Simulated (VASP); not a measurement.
# SrIr2 (Fd-3m) in VASP: notebook

The runs below take SrIr2 through single point, relaxation of cell and atoms, with PBEsol+D3(BJ).

Everything below comes from runs of VASP 6.6.1. Logs are shortened: lines on timing, memory, paths and dates and some standing lists are left out, and cuts for length are marked.

## (1) The cell of the first run

It takes space group Fd-3m (No. 227, cubic). The conventional cell has a = 7.562 Å, b = 7.562 Å, c = 7.562 Å, α = 90.00°, β = 90.00°, γ = 90.00°. Sr (site symmetry -43m) has 12 Ir at 3.14 Å and 4 Sr at 3.27 Å within 4.1 Å. Within 3.5 Å of Ir (site symmetry -3m) lie 6 Ir at 2.67 Å and 6 Sr at 3.14 Å.

## (2) Single point, PBEsol+D3(BJ)

INCAR reads:

```
SYSTEM = SrIr2
PREC = Accurate
ENCUT = 520
EDIFF = 1E-7
ISMEAR = 0
SIGMA = 0.1
LREAL = .FALSE.
LASPH = .TRUE.
NELM = 100
ALGO = Fast
ISIF = 2
LWAVE = .FALSE.
LCHARG = .FALSE.
GGA = PS
IVDW = 12
NBANDS = 37
```

KPOINTS reads:

```
Automatic mesh
0
G
  8 8 8
  0 0 0
```

POSCAR reads:

```
SrIr2
1.0
    0.0000000000      3.7809738894      3.7809738894
    3.7809738894      0.0000000000      3.7809738894
    3.7809738894      3.7809738894      0.0000000000
Sr Ir
2 4
Direct
    0.0000000000      0.0000000000      0.0000000000
    0.2500000000      0.2500000000      0.2500000000
    0.6250000000      0.6250000000      0.6250000000
    0.1250000000      0.6250000000      0.6250000000
    0.6250000000      0.6250000000      0.1250000000
    0.6250000000      0.1250000000      0.6250000000
```

Potentials or basis: VASP PAW PBE potentials, release 64 (Sr_sv, Ir).

Run with:

```console
$ cat potpaw_PBE.64/Sr_sv/POTCAR potpaw_PBE.64/Ir/POTCAR > POTCAR
$ mpirun -np 1 vasp_std > vasp.out
```

OUTCAR:

```text
SYSTEM = SrIr2
   PREC = Accurate
   ENCUT = 520
   EDIFF = 1E-7
   ISMEAR = 0
   LREAL = .FALSE.
   LASPH = .TRUE.
   NELM = 100
   ISIF = 2
   GGA = PS
   IVDW = 12
 IVDW          = 12

 ion  position               nearest neighbor table
   1  0.000  0.000  0.000-   3 3.14   5 3.14   6 3.14   3 3.14   4 3.14   5 3.14   3 3.14   4 3.14
                             6 3.14   4 3.14   5 3.14   6 3.14   2 3.27   2 3.27   2 3.27   2 3.27
   2  0.250  0.250  0.250-   4 3.14   5 3.14   6 3.14   3 3.14   4 3.14   6 3.14   3 3.14   4 3.14
                             5 3.14   3 3.14   5 3.14   6 3.14   1 3.27   1 3.27   1 3.27   1 3.27
   3  0.625  0.625  0.625-   4 2.67   5 2.67   6 2.67   5 2.67   6 2.67   4 2.67   1 3.14   2 3.14
                             1 3.14   2 3.14   1 3.14   2 3.14
   4  0.125  0.625  0.625-   3 2.67   5 2.67   6 2.67   3 2.67   5 2.67   6 2.67   2 3.14   1 3.14
                             1 3.14   2 3.14   2 3.14   1 3.14
   5  0.625  0.625  0.125-   3 2.67   3 2.67   4 2.67   6 2.67   6 2.67   4 2.67   1 3.14   2 3.14
                             1 3.14   2 3.14   1 3.14   2 3.14
   6  0.625  0.125  0.625-   3 2.67   5 2.67   3 2.67   4 2.67   5 2.67   4 2.67   2 3.14   1 3.14
                             2 3.14   2 3.14   1 3.14   1 3.14

  LATTYP: Found a face centered cubic cell.
 ALAT       =     7.5619477788

  Lattice vectors:

 A1 = (   0.0000000000,   3.7809738894,   3.7809738894)
 A2 = (   3.7809738894,   0.0000000000,   3.7809738894)
 A3 = (   3.7809738894,   3.7809738894,   0.0000000000)

Analysis of symmetry for initial positions (statically):
=====================================================================
 Subroutine PRICEL returns:
 Original cell was already a primitive cell.

 Routine SETGRP: Setting up the symmetry group for a
 face centered cubic supercell.

 Subroutine GETGRP returns: Found 48 space group operations
 (whereof 24 operations were pure point group operations)
 out of a pool of 48 trial point group operations.

The static configuration has the point symmetry T_d .
 The point group associated with its full space group is O_h .

Analysis of symmetry for dynamics (positions and initial velocities):
=====================================================================
 Subroutine PRICEL returns:
 Original cell was already a primitive cell.

 Routine SETGRP: Setting up the symmetry group for a
 face centered cubic supercell.

 Subroutine GETGRP returns: Found 48 space group operations
 (whereof 24 operations were pure point group operations)
 out of a pool of 48 trial point group operations.

The dynamic configuration has the point symmetry T_d .
 The point group associated with its full space group is O_h .

 Subroutine INISYM returns: Found 48 space group operations
 (whereof 24 operations are pure point group operations),
 and found     1 'primitive' translations

----------------------------------------------------------------------------------------

                                     Primitive cell

  volume of cell :     108.1038

  direct lattice vectors                    reciprocal lattice vectors
     0.000000000  3.780973889  3.780973889    -0.132241061  0.132241061  0.132241061
     3.780973889  0.000000000  3.780973889     0.132241061 -0.132241061  0.132241061
     3.780973889  3.780973889  0.000000000     0.132241061  0.132241061 -0.132241061

  length of vectors
     5.347104553  5.347104553  5.347104553     0.229048237  0.229048237  0.229048237

  position of ions in fractional coordinates (direct lattice)
     0.000000000  0.000000000  0.000000000
     0.250000000  0.250000000  0.250000000
     0.625000000  0.625000000  0.625000000
     0.125000000  0.625000000  0.625000000
     0.625000000  0.625000000  0.125000000
     0.625000000  0.125000000  0.625000000

  ion indices of the primitive-cell ions
   primitive index   ion index
                 1           1
                 2           2
                 3           3
                 4           4
                 5           5
                 6           6

----------------------------------------------------------------------------------------

 KPOINTS: Automatic mesh

Automatic generation of k-mesh.
 Grid dimensions read from file:
 generate k-points for:    8    8    8

 Generating k-lattice:

  Cartesian coordinates                     Fractional coordinates (reciprocal lattice)
    -0.016530133  0.016530133  0.016530133     0.125000000  0.000000000  0.000000000
     0.016530133 -0.016530133  0.016530133     0.000000000  0.125000000  0.000000000
     0.016530133  0.016530133 -0.016530133     0.000000000  0.000000000  0.125000000

  Length of vectors
     0.028631030  0.028631030  0.028631030

  Shift w.r.t. Gamma in fractional coordinates (k-lattice)
     0.000000000  0.000000000  0.000000000

 Subroutine IBZKPT returns following result:
 ===========================================

 Found     29 irreducible k-points:

 Following reciprocal coordinates:
            Coordinates               Weight
  0.000000  0.000000  0.000000      1.000000
  0.125000  0.000000  0.000000      8.000000
  0.250000  0.000000  0.000000      8.000000
  0.375000  0.000000  0.000000      8.000000
  0.500000  0.000000  0.000000      4.000000
  0.125000  0.125000  0.000000      6.000000
[... 16 lines left out ...]
  0.500000  0.250000  0.125000     48.000000
 -0.375000  0.250000  0.125000     24.000000
 [... further k-points ...]
   k-points           NKPTS =     29   k-points in BZ     NKDIM =     29   number of bands    NBANDS=     37
   number of dos      NEDOS =    301   number of ions     NIONS =      6
   total plane-waves  NPLWV =  64000
   dimension x,y,z NGX =    40 NGY =   40 NGZ =   40
   dimension x,y,z NGXF=    80 NGYF=   80 NGZF=   80
   ions per type =               2   4
   NGX,Y,Z   is equivalent  to a cutoff of  12.44, 12.44, 12.44 a.u.
   NGXF,Y,Z  is equivalent  to a cutoff of  24.87, 24.87, 24.87 a.u.
 SYSTEM =  SrIr2
   PREC   = accura    normal or accurate (medium, high low for compatibility)
   ISTART =      0    job   : 0-new  1-cont  2-samecut
   ICHARG =      2    charge: 1-file 2-atom 10-const
   ISPIN  =      1    spin polarized calculation?
   LNONCOLLINEAR =      F non collinear calculations
   LSORBIT =      F    spin-orbit coupling
   LASPH  =      T    aspherical Exc in radial PAW
   ENCUT  =  520.0 eV  38.22 Ry    6.18 a.u.   9.94  9.94  9.94*2*pi/ulx,y,z
   NELM   =    100;   NELMIN=  2; NELMDL= -5     # of ELM steps
   EDIFF  = 0.1E-06   stopping-criterion for ELM
   LREAL  =      F    real-space projection
   EDIFFG = 0.1E-05   stopping-criterion for IOM
   NSW    =      0    number of steps for IOM
   IBRION =     -1    ionic relax: 0-MD 1-quasi-New 2-CG
   NFREE  =      0    steps in history (QN), initial steepest desc. (CG)
   ISIF   =      2    stress and relaxation
   ISYM   =      2    0-nonsym 1-usesym 2-fastsym
   POTIM  = 0.5000    time-step for ionic-motion
   TEBEG  =    0.0;   TEEND  =   0.0 temperature during run
   PSTRESS=    0.0 pullay stress
   NELECT =      56.0000    total number of electrons
   NUPDOWN=      -1.0000    fix difference up-down
   EMIN   =  10.00;   EMAX   =-10.00  energy-range for DOS
   EFERMI =   0.00;   METHOD = LEGACY
   ISMEAR =     0;   SIGMA  =   0.10  broadening in eV -4-tet -1-fermi 0-gaus
   EFERMI_NEDOS =   21; number of points for ismear=-14 and -15
   IALGO  =     68    algorithm
   IMIX   =      4    mixing-type and parameters
     AMIX     =   0.40;   BMIX     =  1.00
     AMIX_MAG =   1.60;   BMIX_MAG =  1.00
  volume/ion in A,a.u.               =      18.02       121.59
  Fermi-wavevector in a.u.,A,eV,Ry     =   1.314792  2.484597 23.520104  1.728679
  Thomas-Fermi vector in A             =   2.445020
   LORBIT       =      0    0 simple, 1 ext, 2 COOP (PROOUT), +10 PAW based schemes
   GGA     = PS    functional components
   LHFCALC =     F    Hartree Fock is set to
   AEXX    =    0.0000 exact exchange contribution
   IVDW    =    12    specifies the selected vdW correction
   LEPSILON=     F    determine dielectric tensor
   LRPA    =     F    only Hartree local field effects (RPA)
 non-spin polarized calculation
 RMM-DIIS sequential band-by-band and
 Gauss-broadening in eV      SIGMA  =   0.10
  energy-cutoff  :      520.00
  volume of cell :      108.10
 maximum number of plane-waves:      2936
   NGX = 19   NGY = 19   NGZ = 19

 number of electron      56.0000003 magnetization

 Free energy of the ion-electron system (eV)
  ---------------------------------------------------
  ext. energy  EPLUGINS =         0.00000000
  ---------------------------------------------------
  free energy    TOTEN  =       -44.28388629 eV

  energy without entropy =      -44.25123082  energy(sigma->0) =      -44.26755855

 E-fermi :   6.4299     XC(G=0): -12.2983

 val. band max:        6.4216089583   @ k =   0.5000   0.1250   0.0000
 cond. band min:       6.4588505501   @ k =   0.5000   0.0000   0.0000
 fundamental gap:      0.0372415918
 Fermi energy:         6.4299378435

 k-point     1 :       0.0000    0.0000    0.0000
  band No.  band energies     occupation
      1     -27.4273      2.00000
      2     -27.1630      2.00000
      3      -9.9328      2.00000
      4      -9.9328      2.00000
      5      -9.9328      2.00000
      6      -9.2933      2.00000
[... 29 lines left out ...]
     36      11.2630      0.00000
     37      11.2630      0.00000

 k-point     2 :       0.1250    0.0000    0.0000
  band No.  band energies     occupation
      1     -27.4194      2.00000
      2     -27.1707      2.00000
      3      -9.9394      2.00000
      4      -9.9394      2.00000
      5      -9.9261      2.00000
      6      -9.3150      2.00000
[... 29 lines left out ...]
     36      11.1213      0.00000
     37      11.1347      0.00000

 k-point     3 :       0.2500    0.0000    0.0000
  band No.  band energies     occupation
      1     -27.3983      2.00000
      2     -27.1914      2.00000
      3      -9.9544      2.00000
      4      -9.9544      2.00000
      5      -9.9397      2.00000
      6      -9.3298      2.00000
[... 29 lines left out ...]
     36      10.8409      0.00000
     37      10.8409      0.00000

 k-point     4 :       0.3750    0.0000    0.0000
  band No.  band energies     occupation
      1     -27.3721      2.00000
      2     -27.2171      2.00000
      3      -9.9922      2.00000
      4      -9.9678      2.00000
      5      -9.9678      2.00000
      6      -9.2956      2.00000
[... 29 lines left out ...]
     36      10.6704      0.00000
     37      10.6710      0.00000
[... 683 lines left out ...]
      1     -27.3798      2.00000
      2     -27.2096      2.00000
      3     -10.0390      2.00000
      4      -9.9865      2.00000
      5      -9.8254      2.00000
      6      -9.4298      2.00000
[... 29 lines left out ...]
     36      10.7157      0.00000
     37      10.7262      0.00000

 k-point    23 :       0.5000    0.2500    0.1250
  band No.  band energies     occupation
      1     -27.3541      2.00000
      2     -27.2349      2.00000
      3     -10.0949      2.00000
      4     -10.0049      2.00000
      5      -9.8028      2.00000
      6      -9.4417      2.00000
[... 29 lines left out ...]
     36      10.6658      0.00000
     37      10.8902      0.00000

 k-point    24 :      -0.3750    0.2500    0.1250
  band No.  band energies     occupation
      1     -27.3395      2.00000
      2     -27.2492      2.00000
      3     -10.1192      2.00000
      4     -10.0128      2.00000
      5      -9.8006      2.00000
      6      -9.4365      2.00000
[... 29 lines left out ...]
     36      10.6755      0.00000
     37      11.7778      0.00000

 [... further k-points ...]

------------------------ aborting loop because EDIFF is reached ----------------------------------------

 Edisp (eV)   -3.62823

 E8    (eV) :    -2.6074

  FORCE on cell =-STRESS in cart. coord.  units (eV):
  Direction    XX          YY          ZZ          XY          YZ          ZX
  --------------------------------------------------------------------------------------
  -------------------------------------------------------------------------------------
  Total       0.49402     0.49402     0.49402     0.00000     0.00000     0.00000
  in kB       7.32168     7.32168     7.32168     0.00000     0.00000     0.00000
  external pressure =        7.32 kB  Pullay stress =        0.00 kB

 VOLUME and BASIS-vectors are now :
 -----------------------------------------------------------------------------
  energy-cutoff  :      520.00
  volume of cell :      108.10
      direct lattice vectors                 reciprocal lattice vectors
     0.000000000  3.780973889  3.780973889    -0.132241061  0.132241061  0.132241061
     3.780973889  0.000000000  3.780973889     0.132241061 -0.132241061  0.132241061
     3.780973889  3.780973889  0.000000000     0.132241061  0.132241061 -0.132241061

 POSITION                                       TOTAL-FORCE (eV/Angst)
 -----------------------------------------------------------------------------------
      0.00000      0.00000      0.00000        -0.000000     -0.000000     -0.000000
      1.89049      1.89049      1.89049         0.000000      0.000000      0.000000
      4.72622      4.72622      4.72622        -0.000000      0.000000     -0.000000
      4.72622      2.83573      2.83573        -0.000000      0.000000     -0.000000
      2.83573      2.83573      4.72622        -0.000000      0.000000     -0.000000
      2.83573      4.72622      2.83573        -0.000000      0.000000     -0.000000
 -----------------------------------------------------------------------------------
    total drift:                                0.000000      0.000000      0.000000

  FREE ENERGIE OF THE ION-ELECTRON SYSTEM (eV)
  ---------------------------------------------------
  free  energy   TOTEN  =       -47.9121128709 eV

  energy  without entropy=      -47.8794573995  energy(sigma->0) =      -47.89578514
```

Wall time 2 min (1 thread of Intel Xeon 6975P-C (Granite Rapids), shared host); peak memory 0.31 GiB.

Results:

```yaml
Free_energy: -47.9121 eV
Pressure: 0.7 GPa
Band_gap_on_the_k_mesh: zero (bands 28 and 29 overlap by 0.97 eV)
Dispersion_energy_per_atom: -0.605 eV
```

Levels at points of the mesh, in eV from the Fermi level:
```
           k point  band 24  band 25  band 26  band 27  band 28  band 29  band 30  band 31  band 32  band 33
(0.00, 0.00, 0.00)    -0.28    -0.20    -0.20     0.76     0.76     1.29     1.42     1.42     1.42     2.47
(0.50, 0.00, 0.00)    -1.78    -0.44    -0.44    -0.40     0.03     0.03     1.98     2.47     2.60     2.60
(0.50, 0.50, 0.00)    -2.13    -1.66    -1.66    -0.32    -0.32    -0.19    -0.19     1.96     1.96     4.24
```

Caveat: the PAW data sets were made with another functional, which shifts forces and pressure a little; spin-orbit coupling is left out, which moves the levels of the heavy elements.

## (3) Relaxation of cell and atoms, PBEsol+D3(BJ)

This run uses another cell than the first one, of 20.15 Å³/atom.

INCAR reads:

```
  ALGO = Fast
  EDIFF = 1E-6
  EDIFFG = -0.005
  ENCUT = 600
  GGA = PS
  IBRION = 2
  ISIF = 3
  ISMEAR = 0
  IVDW = 12
  LASPH = T
  LCHARG = F
  LREAL = F
  LWAVE = F
  NELM = 60
  NSW = 80
  PREC = Accurate
  SIGMA = 0.1
```

KPOINTS reads:

```
k-points
0
Gamma
  8 8 8
```

Changes to POSCAR since step 2:

```diff
@@ -2,5 +2,5 @@
 1.0
-    0.0000000000      3.7809738894      3.7809738894
-    3.7809738894      0.0000000000      3.7809738894
-    3.7809738894      3.7809738894      0.0000000000
+    0.0000000000      3.9245000000      3.9245000000
+    3.9245000000      0.0000000000      3.9245000000
+    3.9245000000      3.9245000000      0.0000000000
 Sr Ir
```

Potentials or basis: VASP PAW PBE potentials, release 64 (Sr_sv, Ir).

Run with:

```console
$ cat potpaw_PBE.64/Sr_sv/POTCAR potpaw_PBE.64/Ir/POTCAR > POTCAR
$ mpirun -np 1 vasp_std > vasp.out
```

Run time: 12 min. Hardware: 1 thread of Intel Xeon 6975P-C (Granite Rapids), shared host; peak memory 0.43 GiB.

Results (log left out):

* Free energy: -47.9139 eV
* Relaxed volume: 18.09 Å³/atom
* Relaxed cell: a = 5.354 Å, b = 5.354 Å, c = 5.354 Å, α = 60.00°, β = 60.00°, γ = 60.00°
* Space group after relaxing (to 0.1 Å): Fd-3m (No. 227)
* Energy gained by relaxing: 107.8 meV/atom
* Ionic steps: 7
* Pressure after relaxing: 0.0 GPa
* Band gap on the k mesh: zero (bands 28 and 29 overlap by 0.97 eV)
* Dispersion energy per atom: -0.602 eV

The path:
```tsv
step	energy change (eV)	largest force (eV/Å)	pressure (GPa)	volume (Å³)
1	0.0000	0.0000	-15.12	120.89
2	1.7455	0.0000	50.69	90.58
3	-0.6447	0.0000	-1.05	109.19
4	-0.6467	0.0000	-0.26	108.71
5	-0.6468	0.0000	0.13	108.47
6	-0.6468	0.0000	-0.22	108.68
7	-0.6469	0.0000	0.00	108.55
```

Final structure:
```
Sr Ir
1.0
     0.00000    3.78614    3.78614
     3.78614    0.00000    3.78614
     3.78614    3.78614    0.00000
Sr Ir
2 4
Direct
  0.00000 0.00000 0.00000
  0.25000 0.25000 0.25000
  0.62500 0.62500 0.62500
  0.12500 0.62500 0.62500
  0.62500 0.62500 0.12500
  0.62500 0.12500 0.62500
```

Levels at points of the mesh, in eV from the Fermi level:
```csv
k point,band 24,band 25,band 26,band 27,band 28,band 29,band 30,band 31,band 32,band 33
"(0.00, 0.00, 0.00)",-0.28,-0.20,-0.20,0.77,0.77,1.29,1.41,1.41,1.41,2.45
"(0.50, 0.00, 0.00)",-1.77,-0.44,-0.44,-0.39,0.03,0.03,1.97,2.45,2.60,2.60
"(0.50, 0.50, 0.00)",-2.12,-1.65,-1.65,-0.32,-0.32,-0.19,-0.19,1.95,1.95,4.22
```

Caveat: the PAW data sets were made with another functional, which shifts forces and pressure a little; spin-orbit coupling is left out, which moves the levels of the heavy elements.

The gap in the log of VASP goes by the Fermi energy; the results here count the filled bands.